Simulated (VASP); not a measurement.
# CuSe (P4/nmm) in VASP: single point with PBEsol

Aim: the single point of CuSe with PBEsol.

Program: VASP 6.6.1. These are calculated values, not measurements. Logs are shortened: lines on timing, memory, paths and dates and some standing lists are left out, and cuts for length are marked.

### 1 The cell of the first run

It takes space group P4/nmm (No. 129, tetragonal). Conventional cell: a = 3.775 Å, b = 3.775 Å, c = 5.438 Å, α = 90.00°, β = 90.00°, γ = 90.00°. Cu (site symmetry -4m2) has 4 Se at 2.41 Å and 4 Cu at 2.67 Å within 3.2 Å. Se (site symmetry 4mm) has 4 Cu at 2.41 Å within 3.2 Å.

### 2 Single point, PBEsol

File INCAR:

```
SYSTEM = CuSe
PREC = Accurate
ENCUT = 520
EDIFF = 1E-6
ISMEAR = 0
SIGMA = 0.01
LREAL = .FALSE.
LASPH = .TRUE.
NELM = 60
ALGO = Normal
ISIF = 2
LWAVE = .FALSE.
LCHARG = .FALSE.
GGA = PS
NBANDS = 25
```

File KPOINTS:

```
Automatic mesh
0
G
  3 3 2
  0 0 0
```

File POSCAR:

```
CuSe
1.0
    3.7745800000      0.0000000000      0.0000000000
    0.0000000000      3.7745800000      0.0000000000
    0.0000000000      0.0000000000      5.4383430000
Cu Se
2 2
Direct
    0.0000000000      0.0000000000      0.0000000000
    0.5000000000      0.5000000000      0.0000000000
    0.5000000000      0.0000000000      0.7229960000
    0.0000000000      0.5000000000      0.2770040000
```

Potentials or basis: VASP PAW PBE potentials, release 64 (Cu, Se).

Command:

```
$ cat potpaw_PBE.64/Cu/POTCAR potpaw_PBE.64/Se/POTCAR > POTCAR
$ mpirun -np 1 vasp_std > vasp.out
```

OUTCAR:

```text
SYSTEM = CuSe
   PREC = Accurate
   ENCUT = 520
   EDIFF = 1E-6
   ISMEAR = 0
   LREAL = .FALSE.
   LASPH = .TRUE.
   NELM = 60
   ISIF = 2
   GGA = PS

 ion  position               nearest neighbor table
   1  0.000  0.000  0.000-   3 2.41   4 2.41   4 2.41   3 2.41   2 2.67   2 2.67   2 2.67   2 2.67

   2  0.500  0.500  0.000-   3 2.41   4 2.41   3 2.41   4 2.41   1 2.67   1 2.67   1 2.67   1 2.67

   3  0.500  0.000  0.723-   1 2.41   2 2.41   2 2.41   1 2.41
   4  0.000  0.500  0.277-   1 2.41   2 2.41   1 2.41   2 2.41

  LATTYP: Found a simple tetragonal cell.
 ALAT       =     3.7745800000
 C/A-ratio  =     1.4407809611

  Lattice vectors:

 A1 = (   3.7745800000,   0.0000000000,   0.0000000000)
 A2 = (   0.0000000000,   3.7745800000,   0.0000000000)
 A3 = (   0.0000000000,   0.0000000000,   5.4383430000)

Analysis of symmetry for initial positions (statically):
=====================================================================
 Subroutine PRICEL returns:
 Original cell was already a primitive cell.

 Routine SETGRP: Setting up the symmetry group for a
 simple tetragonal supercell.

 Subroutine GETGRP returns: Found 16 space group operations
 (whereof  8 operations were pure point group operations)
 out of a pool of 16 trial point group operations.

The static configuration has the point symmetry D_2d.
 The point group associated with its full space group is D_4h.

Analysis of symmetry for dynamics (positions and initial velocities):
=====================================================================
 Subroutine PRICEL returns:
 Original cell was already a primitive cell.

 Routine SETGRP: Setting up the symmetry group for a
 simple tetragonal supercell.

 Subroutine GETGRP returns: Found 16 space group operations
 (whereof  8 operations were pure point group operations)
 out of a pool of 16 trial point group operations.

The dynamic configuration has the point symmetry D_2d.
 The point group associated with its full space group is D_4h.

 Subroutine INISYM returns: Found 16 space group operations
 (whereof  8 operations are pure point group operations),
 and found     1 'primitive' translations

----------------------------------------------------------------------------------------

                                     Primitive cell

[... 71 lines left out ...]
   LSORBIT =      F    spin-orbit coupling
   LASPH  =      T    aspherical Exc in radial PAW
   ENCUT  =  520.0 eV  38.22 Ry    6.18 a.u.   7.02  7.02 10.11*2*pi/ulx,y,z
   NELM   =     60;   NELMIN=  2; NELMDL= -5     # of ELM steps
   EDIFF  = 0.1E-05   stopping-criterion for ELM
   LREAL  =      F    real-space projection
   EDIFFG = 0.1E-04   stopping-criterion for IOM
   NSW    =      0    number of steps for IOM
   IBRION =     -1    ionic relax: 0-MD 1-quasi-New 2-CG
   NFREE  =      0    steps in history (QN), initial steepest desc. (CG)
   ISIF   =      2    stress and relaxation
   ISYM   =      2    0-nonsym 1-usesym 2-fastsym
   POTIM  = 0.5000    time-step for ionic-motion
   TEBEG  =    0.0;   TEEND  =   0.0 temperature during run
   PSTRESS=    0.0 pullay stress
   NELECT =      34.0000    total number of electrons
   NUPDOWN=      -1.0000    fix difference up-down
   EMIN   =  10.00;   EMAX   =-10.00  energy-range for DOS
   EFERMI =   0.00;   METHOD = LEGACY
   ISMEAR =     0;   SIGMA  =   0.01  broadening in eV -4-tet -1-fermi 0-gaus
   EFERMI_NEDOS =   21; number of points for ismear=-14 and -15
   IALGO  =     38    algorithm
   IMIX   =      4    mixing-type and parameters
     AMIX     =   0.40;   BMIX     =  1.00
     AMIX_MAG =   1.60;   BMIX_MAG =  1.00
  volume/ion in A,a.u.               =      19.37       130.72
  Fermi-wavevector in a.u.,A,eV,Ry     =   1.244037  2.350888 21.056747  1.547627
  Thomas-Fermi vector in A             =   2.378321
   LORBIT       =      0    0 simple, 1 ext, 2 COOP (PROOUT), +10 PAW based schemes
   GGA     = PS    functional components
   LHFCALC =     F    Hartree Fock is set to
   AEXX    =    0.0000 exact exchange contribution
   IVDW    =     0    specifies the selected vdW correction
   LEPSILON=     F    determine dielectric tensor
   LRPA    =     F    only Hartree local field effects (RPA)
 non-spin polarized calculation
 Gauss-broadening in eV      SIGMA  =   0.01
  energy-cutoff  :      520.00
  volume of cell :       77.48
 maximum number of plane-waves:      2104
   NGX = 15   NGY = 15   NGZ = 21

 number of electron      33.9999972 magnetization

 Free energy of the ion-electron system (eV)
  ---------------------------------------------------
  ext. energy  EPLUGINS =         0.00000000
  ---------------------------------------------------
  free energy    TOTEN  =       -16.55693178 eV

  energy without entropy =      -16.55578720  energy(sigma->0) =      -16.55635949

 E-fermi :   3.8090     XC(G=0): -10.2748

 val. band max:        3.8035819464   @ k =   0.3333   0.0000   0.5000
 cond. band min:       3.8729525362   @ k =   0.3333   0.0000   0.5000
 fundamental gap:      0.0693705898
 Fermi energy:         3.8090436745

 k-point     1 :       0.0000    0.0000    0.0000
  band No.  band energies     occupation
      1     -10.1536      2.00000
      2      -8.7587      2.00000
      3      -1.9128      2.00000
      4      -0.1929      2.00000
      5      -0.1664      2.00000
      6      -0.1664      2.00000
[... 157 lines left out ...]
     24      12.7688      0.00000
     25      13.6274      0.00000

------------------------ aborting loop because EDIFF is reached ----------------------------------------

  FORCE on cell =-STRESS in cart. coord.  units (eV):
  Direction    XX          YY          ZZ          XY          YZ          ZX
  --------------------------------------------------------------------------------------
  -------------------------------------------------------------------------------------
  Total       -0.5182066     -0.5182066     -0.9415831      0.0000000      0.0000000      0.0000000
  in kB      -10.7154320    -10.7154320    -19.4699737      0.0000000      0.0000000      0.0000000
  external PRESSURE =     -13.6336126 kB  Pullay stress =       0.0000000 kB

 VOLUME and BASIS-vectors are now :
 -----------------------------------------------------------------------------
  energy-cutoff  :      520.00
  volume of cell :       77.48
      direct lattice vectors                 reciprocal lattice vectors
     3.774580000  0.000000000  0.000000000     0.264930138  0.000000000  0.000000000
     0.000000000  3.774580000  0.000000000     0.000000000  0.264930138  0.000000000
     0.000000000  0.000000000  5.438343000     0.000000000  0.000000000  0.183879538

 POSITION                                       TOTAL-FORCE (eV/Angst)
 -----------------------------------------------------------------------------------
      0.00000      0.00000      0.00000         0.000000      0.000000      0.000000
      1.88729      1.88729      0.00000         0.000000     -0.000000      0.000000
      1.88729      0.00000      3.93190         0.000000      0.000000      0.531902
      0.00000      1.88729      1.50644         0.000000     -0.000000     -0.531902
 -----------------------------------------------------------------------------------
    total drift:                                0.000000      0.000000     -0.000000

  FREE ENERGIE OF THE ION-ELECTRON SYSTEM (eV)
  ---------------------------------------------------
  free  energy   TOTEN  =       -16.5569317838 eV

  energy  without entropy=      -16.5557871979  energy(sigma->0) =      -16.55635949
```

Wall time 12 s (1 thread of AMD EPYC 9R45 (Zen 5), shared host); peak memory 0.14 GiB.

What came out:

```yaml
Free_energy: -16.5569 eV
Pressure: -1.4 GPa
Largest_force: 0.532 eV/Å
Band_gap_on_the_k_mesh: zero (band 17 reaches 5.03 eV, above the bottom of band 18 at 2.93 eV)
```

Forces in eV/Å, atoms in the order of the input:
```
Cu   0.000  0.000  0.000
Cu   0.000  0.000  0.000
Se   0.000  0.000  0.532
Se   0.000  0.000 -0.532
```

Caveat: the k points lie up to 0.58 Å⁻¹ apart; the PAW data sets were made with another functional, which shifts forces and pressure a little.
